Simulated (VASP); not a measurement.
# Y3GeS2 (P-3m1) in VASP: a series of runs

Y3GeS2 is run at these levels: PBEsol; tasks: single point.

Everything below comes from runs of VASP 6.6.1. Logs are shortened: lines on timing, memory, paths and dates and some standing lists are left out, and cuts for length are marked.

## Step 1: The cell of the first run

Symmetry: P-3m1, No. 164, trigonal system. The conventional cell has a = 4.027 Å, b = 4.027 Å, c = 9.756 Å, α = 90.00°, β = 90.00°, γ = 120.00°. Within 3.7 Å of Y (site symmetry 3m) lie 3 Ge at 2.82 Å and 3 S at 2.90 Å. Within 3.7 Å of Y (site symmetry -3m) lie 6 S at 2.79 Å. Within 3.7 Å of Ge (site symmetry -3m) lie 6 Y at 2.82 Å. S (site symmetry 3m) has 6 Y at 2.79 to 2.90 Å within 3.7 Å.

## Step 2: Single point, PBEsol

INCAR

```
SYSTEM = Y3GeS2
PREC = Accurate
ENCUT = 520
EDIFF = 1E-7
ISMEAR = 1
SIGMA = 0.05
LREAL = .FALSE.
LASPH = .TRUE.
NELM = 80
ALGO = Normal
ISIF = 2
LWAVE = .FALSE.
LCHARG = .FALSE.
GGA = PS
NBANDS = 38
```

KPOINTS

```
Automatic mesh
0
G
  6 6 3
  0 0 0
```

POSCAR

```
Y3GeS2
1.0
    4.0274900000      0.0000000000      0.0000000000
   -2.0137400000      3.4879100000      0.0000000000
    0.0000000000      0.0000000000      9.7556600000
Y Ge S
3 1 2
Direct
    0.3333333333      0.6666666667      0.1643900000
    0.6666666667      0.3333333333      0.8356100000
    0.0000000000      0.0000000000      0.5000000000
    0.0000000000      0.0000000000      0.0000000000
    0.3333333333      0.6666666667      0.6584900000
    0.6666666667      0.3333333333      0.3415100000
```

Potentials or basis: VASP PAW PBE potentials, release 64 (Y_sv, Ge_d, S).

On the command line:

```bash
$ cat potpaw_PBE.64/Y_sv/POTCAR potpaw_PBE.64/Ge_d/POTCAR potpaw_PBE.64/S/POTCAR > POTCAR
$ mpirun -np 1 vasp_std > vasp.out
```

OUTCAR:

```text
SYSTEM = Y3GeS2
   PREC = Accurate
   ENCUT = 520
   EDIFF = 1E-7
   ISMEAR = 1
   LREAL = .FALSE.
   LASPH = .TRUE.
   NELM = 80
   ISIF = 2
   GGA = PS

 ion  position               nearest neighbor table
   1  0.333  0.667  0.164-   4 2.82   4 2.82   4 2.82   6 2.90   6 2.90   6 2.90   2 3.96   2 3.96
                             2 3.96   3 4.02   3 4.02   3 4.02
   2  0.667  0.333  0.836-   4 2.82   4 2.82   4 2.82   5 2.90   5 2.90   5 2.90   1 3.96   1 3.96
                             1 3.96   3 4.02   3 4.02   3 4.02
   3  0.000  0.000  0.500-   5 2.79   6 2.79   5 2.79   6 2.79   6 2.79   5 2.79   1 4.02   2 4.02
                             1 4.02   2 4.02   1 4.02   2 4.02
   4  0.000  0.000  0.000-   1 2.82   2 2.82   1 2.82   2 2.82   2 2.82   1 2.82
   5  0.333  0.667  0.658-   3 2.79   3 2.79   3 2.79   2 2.90   2 2.90   2 2.90
   6  0.667  0.333  0.342-   3 2.79   3 2.79   3 2.79   1 2.90   1 2.90   1 2.90

  LATTYP: Found a hexagonal cell.
 ALAT       =     4.0274900000
 C/A-ratio  =     2.4222679634

  Lattice vectors:

 A1 = (   4.0274900000,   0.0000000000,   0.0000000000)
 A2 = (  -2.0137400000,   3.4879100000,   0.0000000000)
 A3 = (   0.0000000000,   0.0000000000,   9.7556600000)

Analysis of symmetry for initial positions (statically):
=====================================================================
 Subroutine PRICEL returns:
 Original cell was already a primitive cell.

 Routine SETGRP: Setting up the symmetry group for a
 hexagonal supercell.

 Subroutine GETGRP returns: Found 12 space group operations
 (whereof 12 operations were pure point group operations)
 out of a pool of 24 trial point group operations.

The static configuration has the point symmetry D_3d.

Analysis of symmetry for dynamics (positions and initial velocities):
=====================================================================
 Subroutine PRICEL returns:
 Original cell was already a primitive cell.

 Routine SETGRP: Setting up the symmetry group for a
 hexagonal supercell.

 Subroutine GETGRP returns: Found 12 space group operations
 (whereof 12 operations were pure point group operations)
 out of a pool of 24 trial point group operations.

The dynamic configuration has the point symmetry D_3d.

 Subroutine INISYM returns: Found 12 space group operations
 (whereof 12 operations are pure point group operations),
 and found     1 'primitive' translations

----------------------------------------------------------------------------------------

                                     Primitive cell

  volume of cell :     137.0429

  direct lattice vectors                    reciprocal lattice vectors
     4.027490000  0.000000000  0.000000000     0.248293602  0.143351967  0.000000000
    -2.013740000  3.487910000  0.000000000     0.000000000  0.286704645  0.000000000
     0.000000000  0.000000000  9.755660000     0.000000000  0.000000000  0.102504597

  length of vectors
     4.027490000  4.027488666  9.755660000     0.286704551  0.286704645  0.102504597

  position of ions in fractional coordinates (direct lattice)
     0.333333333  0.666666667  0.164390000
     0.666666667  0.333333333  0.835610000
     0.000000000  0.000000000  0.500000000
     0.000000000  0.000000000  0.000000000
     0.333333333  0.666666667  0.658490000
     0.666666667  0.333333333  0.341510000

  ion indices of the primitive-cell ions
   primitive index   ion index
                 1           1
                 2           2
                 3           3
                 4           4
                 5           5
                 6           6

----------------------------------------------------------------------------------------

 KPOINTS: Automatic mesh

Automatic generation of k-mesh.
 Grid dimensions read from file:
 generate k-points for:    6    6    3

 Generating k-lattice:

  Cartesian coordinates                     Fractional coordinates (reciprocal lattice)
     0.041382267  0.023891994  0.000000000     0.166666667  0.000000000  0.000000000
     0.000000000  0.047784108  0.000000000     0.000000000  0.166666667  0.000000000
     0.000000000  0.000000000  0.034168199     0.000000000  0.000000000  0.333333333

  Length of vectors
     0.047784092  0.047784108  0.034168199

  Shift w.r.t. Gamma in fractional coordinates (k-lattice)
     0.000000000  0.000000000  0.000000000

 Subroutine IBZKPT returns following result:
 ===========================================

 Found     17 irreducible k-points:

 Following reciprocal coordinates:
            Coordinates               Weight
  0.000000  0.000000  0.000000      1.000000
  0.166667 -0.000000  0.000000      6.000000
  0.333333 -0.000000  0.000000      6.000000
  0.500000 -0.000000  0.000000      3.000000
  0.166667  0.166667  0.000000      6.000000
  0.333333  0.166667  0.000000     12.000000
[... 9 lines left out ...]
 -0.166667  0.500000  0.333333     12.000000
  0.333333  0.333333  0.333333      4.000000
   k-points           NKPTS =     17   k-points in BZ     NKDIM =     17   number of bands    NBANDS=     38
   number of dos      NEDOS =    301   number of ions     NIONS =      6
   total plane-waves  NPLWV =  72000
   dimension x,y,z NGX =    30 NGY =   30 NGZ =   80
   dimension x,y,z NGXF=    60 NGYF=   60 NGZF=  160
   ions per type =               3   1   2
   NGX,Y,Z   is equivalent  to a cutoff of  12.38, 12.38, 13.63 a.u.
   NGXF,Y,Z  is equivalent  to a cutoff of  24.77, 24.77, 27.27 a.u.
 SYSTEM =  Y3GeS2
   PREC   = accura    normal or accurate (medium, high low for compatibility)
   ISTART =      0    job   : 0-new  1-cont  2-samecut
   ICHARG =      2    charge: 1-file 2-atom 10-const
   ISPIN  =      1    spin polarized calculation?
   LNONCOLLINEAR =      F non collinear calculations
   LSORBIT =      F    spin-orbit coupling
   LASPH  =      T    aspherical Exc in radial PAW
   ENCUT  =  520.0 eV  38.22 Ry    6.18 a.u.   7.49  7.49 18.14*2*pi/ulx,y,z
   NELM   =     80;   NELMIN=  2; NELMDL= -5     # of ELM steps
   EDIFF  = 0.1E-06   stopping-criterion for ELM
   LREAL  =      F    real-space projection
   EDIFFG = 0.1E-05   stopping-criterion for IOM
   NSW    =      0    number of steps for IOM
   IBRION =     -1    ionic relax: 0-MD 1-quasi-New 2-CG
   NFREE  =      0    steps in history (QN), initial steepest desc. (CG)
   ISIF   =      2    stress and relaxation
   ISYM   =      2    0-nonsym 1-usesym 2-fastsym
   POTIM  = 0.5000    time-step for ionic-motion
   TEBEG  =    0.0;   TEEND  =   0.0 temperature during run
   PSTRESS=    0.0 pullay stress
   NELECT =      59.0000    total number of electrons
   NUPDOWN=      -1.0000    fix difference up-down
   EMIN   =  10.00;   EMAX   =-10.00  energy-range for DOS
   EFERMI =   0.00;   METHOD = LEGACY
   ISMEAR =     1;   SIGMA  =   0.05  broadening in eV -4-tet -1-fermi 0-gaus
   EFERMI_NEDOS =   21; number of points for ismear=-14 and -15
   IALGO  =     38    algorithm
   IMIX   =      4    mixing-type and parameters
     AMIX     =   0.40;   BMIX     =  1.00
     AMIX_MAG =   1.60;   BMIX_MAG =  1.00
  volume/ion in A,a.u.               =      22.84       154.14
  Fermi-wavevector in a.u.,A,eV,Ry     =   1.236156  2.335997 20.790822  1.528082
  Thomas-Fermi vector in A             =   2.370776
   LORBIT       =      0    0 simple, 1 ext, 2 COOP (PROOUT), +10 PAW based schemes
   GGA     = PS    functional components
   LHFCALC =     F    Hartree Fock is set to
   AEXX    =    0.0000 exact exchange contribution
   IVDW    =     0    specifies the selected vdW correction
   LEPSILON=     F    determine dielectric tensor
   LRPA    =     F    only Hartree local field effects (RPA)
 non-spin polarized calculation
 Methfessel and Paxton  Order N= 1 SIGMA  =   0.05
  energy-cutoff  :      520.00
  volume of cell :      137.04
 maximum number of plane-waves:      3715
 NGX is ok and might be reduce to    30
   NGX = 15   NGY = 15   NGZ = 37

 number of electron      59.0000009 magnetization

 Free energy of the ion-electron system (eV)
  ---------------------------------------------------
  ext. energy  EPLUGINS =         0.00000000
  ---------------------------------------------------
  free energy    TOTEN  =       -44.49584456 eV

  energy without entropy =      -44.49462726  energy(sigma->0) =      -44.49543879

 E-fermi :   5.1812     XC(G=0): -10.3720

 val. band max:        5.1601867710   @ k =   0.1667  -0.0000   0.3333
 cond. band min:       5.1842433573   @ k =   0.3333   0.1667   0.3333
 fundamental gap:      0.0240565863
 Fermi energy:         5.1811689876

 k-point     1 :       0.0000    0.0000    0.0000
  band No.  band energies     occupation
      1     -38.2979      2.00000
      2     -37.2474      2.00000
      3     -37.2374      2.00000
      4     -18.4105      2.00000
      5     -18.2783      2.00000
      6     -18.2782      2.00000
[... 30 lines left out ...]
     37       7.4726      0.00000
     38       7.4816      0.00000

 k-point     2 :       0.1667   -0.0000    0.0000
  band No.  band energies     occupation
      1     -38.2950      2.00000
      2     -37.2440      2.00000
      3     -37.2353      2.00000
      4     -18.3956      2.00000
      5     -18.3335      2.00000
      6     -18.2892      2.00000
[... 30 lines left out ...]
     37       7.5383      0.00000
     38       8.1822      0.00000

 k-point     3 :       0.3333   -0.0000    0.0000
  band No.  band energies     occupation
      1     -38.2893      2.00000
      2     -37.2370      2.00000
      3     -37.2315      2.00000
      4     -18.4420      2.00000
      5     -18.3629      2.00000
      6     -18.3110      2.00000
[... 30 lines left out ...]
     37       8.2343      0.00000
[... 494 lines left out ...]
 k-point    16 :      -0.1667    0.5000    0.3333
  band No.  band energies     occupation
      1     -38.2864      2.00000
      2     -37.2330      2.00000
      3     -37.2300      2.00000
      4     -18.4650      2.00000
      5     -18.3541      2.00000
      6     -18.3448      2.00000
[... 30 lines left out ...]
     37       8.6289      0.00000
     38       8.8374      0.00000

 k-point    17 :       0.3333    0.3333    0.3333
  band No.  band energies     occupation
      1     -38.2850      2.00000
      2     -37.2301      2.00000
      3     -37.2301      2.00000
      4     -18.4243      2.00000
      5     -18.4243      2.00000
      6     -18.3398      2.00000
[... 30 lines left out ...]
     37       8.6035      0.00000
     38       8.8380      0.00000

------------------------ aborting loop because EDIFF is reached ----------------------------------------

  FORCE on cell =-STRESS in cart. coord.  units (eV):
  Direction    XX          YY          ZZ          XY          YZ          ZX
  --------------------------------------------------------------------------------------
  -------------------------------------------------------------------------------------
  Total       -2.7481117     -2.7481138     -2.8043730     -0.0000039     -0.0000000      0.0000000
  in kB      -32.1283606    -32.1283854    -32.7861152     -0.0000461     -0.0000000      0.0000000
  external PRESSURE =     -32.3476204 kB  Pullay stress =       0.0000000 kB

 VOLUME and BASIS-vectors are now :
 -----------------------------------------------------------------------------
  energy-cutoff  :      520.00
  volume of cell :      137.04
      direct lattice vectors                 reciprocal lattice vectors
     4.027490000  0.000000000  0.000000000     0.248293602  0.143351967  0.000000000
    -2.013740000  3.487910000  0.000000000     0.000000000  0.286704645  0.000000000
     0.000000000  0.000000000  9.755660000     0.000000000  0.000000000  0.102504597

 POSITION                                       TOTAL-FORCE (eV/Angst)
 -----------------------------------------------------------------------------------
      0.00000      2.32527      1.60373         0.000000      0.000000      0.186445
      2.01375      1.16264      8.15193        -0.000000     -0.000000     -0.186445
      0.00000      0.00000      4.87783         0.000000      0.000000      0.000000
      0.00000      0.00000      0.00000         0.000000      0.000000      0.000000
      0.00000      2.32527      6.42400        -0.000000      0.000000      0.065751
      2.01375      1.16264      3.33166         0.000000     -0.000000     -0.065751
 -----------------------------------------------------------------------------------
    total drift:                               -0.000000      0.000000      0.000000

  FREE ENERGIE OF THE ION-ELECTRON SYSTEM (eV)
  ---------------------------------------------------
  free  energy   TOTEN  =       -44.4958445567 eV

  energy  without entropy=      -44.4946272586  energy(sigma->0) =      -44.49543879
```

It took 3.7 min on 1 thread of Intel Xeon 8259CL, shared host; peak memory 0.31 GiB.

What came out:

```
Free energy            : -44.4958 eV
Pressure               : -3.2 GPa
Largest force          : 0.186 eV/Å
Band gap on the k mesh : zero (an odd number of electrons rules out a gap without spin polarisation)
```

Forces in eV/Å, atoms in the order of the input:
```
Y    0.000  0.000  0.186
Y    0.000  0.000 -0.186
Y    0.000  0.000  0.000
Ge   0.000  0.000  0.000
S    0.000  0.000  0.066
S    0.000  0.000 -0.066
```

Caveat: the cell stands under tension; the PAW data sets were made with another functional, which shifts forces and pressure a little.

## Step 3: Single point, PBEsol

INCAR

```
  PREC = Accurate
  ENCUT = 520
  EDIFF = 1E-7
  ISMEAR = 1
  SIGMA = 0.025
  LREAL = False
  LASPH = True
  NELM = 60
  ALGO = Normal
  ISIF = 2
  LWAVE = False
  LCHARG = False
  GGA = PS
  NBANDS = 38
```

KPOINTS

```
regular mesh
0
Gamma
  6 6 3
```

POSCAR is that of step 2.

Potentials or basis: VASP PAW PBE potentials, release 64 (Y_sv, Ge_d, S).

On the command line:

```bash
$ cat potpaw_PBE.64/Y_sv/POTCAR potpaw_PBE.64/Ge_d/POTCAR potpaw_PBE.64/S/POTCAR > POTCAR
$ mpirun -np 1 vasp_std > vasp.out
```

OUTCAR:

```text
PREC = Accurate
   ENCUT = 520
   EDIFF = 1E-7
   ISMEAR = 1
   LREAL = False
   LASPH = True
   NELM = 60
   ISIF = 2
   GGA = PS

 ion  position               nearest neighbor table
   1  0.333  0.667  0.164-   4 2.82   4 2.82   4 2.82   6 2.90   6 2.90   6 2.90   2 3.96   2 3.96
                             2 3.96   3 4.02   3 4.02   3 4.02
   2  0.667  0.333  0.836-   4 2.82   4 2.82   4 2.82   5 2.90   5 2.90   5 2.90   1 3.96   1 3.96
                             1 3.96   3 4.02   3 4.02   3 4.02
   3  0.000  0.000  0.500-   5 2.79   6 2.79   5 2.79   6 2.79   6 2.79   5 2.79   1 4.02   2 4.02
                             1 4.02   2 4.02   1 4.02   2 4.02
[... 899 lines left out ...]
  Total       -2.7461565     -2.7461586     -2.8367512     -0.0000039     -0.0000000      0.0000000
  in kB      -32.1055017    -32.1055265    -33.1646514     -0.0000460     -0.0000000      0.0000000
  external PRESSURE =     -32.4585599 kB  Pullay stress =       0.0000000 kB

 VOLUME and BASIS-vectors are now :
 -----------------------------------------------------------------------------
  energy-cutoff  :      520.00
  volume of cell :      137.04
      direct lattice vectors                 reciprocal lattice vectors
     4.027490000  0.000000000  0.000000000     0.248293602  0.143351967  0.000000000
    -2.013740000  3.487910000  0.000000000     0.000000000  0.286704645  0.000000000
     0.000000000  0.000000000  9.755660000     0.000000000  0.000000000  0.102504597

 POSITION                                       TOTAL-FORCE (eV/Angst)
 -----------------------------------------------------------------------------------
      0.00000      2.32527      1.60373         0.000000      0.000000      0.198666
      2.01375      1.16264      8.15193        -0.000000      0.000000     -0.198666
      0.00000      0.00000      4.87783        -0.000000      0.000000      0.000000
      0.00000      0.00000      0.00000        -0.000000      0.000000      0.000000
      0.00000      2.32527      6.42400         0.000000     -0.000000      0.066598
      2.01375      1.16264      3.33166        -0.000000      0.000000     -0.066598
 -----------------------------------------------------------------------------------
    total drift:                               -0.000000      0.000000      0.000000

  FREE ENERGIE OF THE ION-ELECTRON SYSTEM (eV)
  ---------------------------------------------------
  free  energy   TOTEN  =       -44.4951729819 eV

  energy  without entropy=      -44.4945486270  energy(sigma->0) =      -44.49496486
```

OSZICAR:

```text
N       E                     dE             d eps       ncg     rms          rms(c)
DAV:   1     0.482137363092E+03    0.48214E+03   -0.27912E+04  1600   0.225E+03
DAV:   2     0.244294783466E+02   -0.45771E+03   -0.43855E+03  1412   0.672E+02
DAV:   3    -0.401217319469E+02   -0.64551E+02   -0.63432E+02  1502   0.144E+02
DAV:   4    -0.480533114133E+02   -0.79316E+01   -0.79122E+01  2304   0.438E+01
DAV:   5    -0.482014357518E+02   -0.14812E+00   -0.14804E+00  1720   0.638E+00    0.472E+01
DAV:   6    -0.447233974302E+02    0.34780E+01   -0.10122E+01  2064   0.141E+01    0.313E+01
DAV:   7    -0.446916964652E+02    0.31701E-01   -0.62313E+00  1972   0.129E+01    0.805E+00
DAV:   8    -0.446233077144E+02    0.68389E-01   -0.44114E+00  1814   0.181E+01    0.298E+00
DAV:   9    -0.444945961885E+02    0.12871E+00   -0.89799E-01  1992   0.546E+00    0.127E+00
DAV:  10    -0.444953466551E+02   -0.75047E-03   -0.43124E-02  1640   0.117E+00    0.576E-01
DAV:  11    -0.444952828208E+02    0.63834E-04   -0.31607E-03  2176   0.354E-01    0.231E-01
DAV:  12    -0.444951806220E+02    0.10220E-03   -0.80832E-04  2042   0.150E-01    0.101E-01
DAV:  13    -0.444951734209E+02    0.72011E-05   -0.10964E-04  1872   0.773E-02    0.313E-02
DAV:  14    -0.444951760364E+02   -0.26155E-05   -0.31222E-05  2130   0.320E-02    0.379E-02
DAV:  15    -0.444951731310E+02    0.29054E-05   -0.11493E-05  1784   0.344E-02    0.123E-02
DAV:  16    -0.444951729410E+02    0.19007E-06   -0.14173E-06  2034   0.776E-03    0.229E-03
DAV:  17    -0.444951729819E+02   -0.40924E-07   -0.97133E-08  1064   0.183E-03
   1 F= -.44495173E+02 E0= -.44494965E+02  d E =-.624355E-03
```

stdout:

```text
POSCAR found type information on POSCAR Y GeS
 POSCAR found :  3 types and       6 ions
 scaLAPACK will be used
 -----------------------------------------------------------------------------
|                                                                             |
|                                                                             |
|     You enforced a specific xc type in the INCAR file but a different       |
|     I HOPE YOU KNOW WHAT YOU ARE DOING!                                     |
|                                                                             |
 -----------------------------------------------------------------------------

 LDA part: xc-table for (Slater+PW92), standard interpolation
 POSCAR, INCAR and KPOINTS ok, starting setup
 FFT: planning ... GRIDC
 FFT: planning ... GRID_SOFT
 FFT: planning ... GRID
 WAVECAR not read
 entering main loop
```

Wall time 3.7 min (1 thread of Intel Xeon 8259CL, shared host); peak memory 0.31 GiB.

What came out:

```
Free energy            : -44.4952 eV
Pressure               : -3.2 GPa
Largest force          : 0.199 eV/Å
Band gap on the k mesh : zero (an odd number of electrons rules out a gap without spin polarisation)
```

Forces on the atoms (eV/Å):
```
Y    0.000  0.000  0.199
Y    0.000  0.000 -0.199
Y    0.000  0.000  0.000
Ge   0.000  0.000  0.000
S    0.000  0.000  0.067
S    0.000  0.000 -0.067
```

Caveat: the cell stands under tension; the PAW data sets were made with another functional, which shifts forces and pressure a little.

The gap in the log of VASP goes by the Fermi energy; the results here count the filled bands.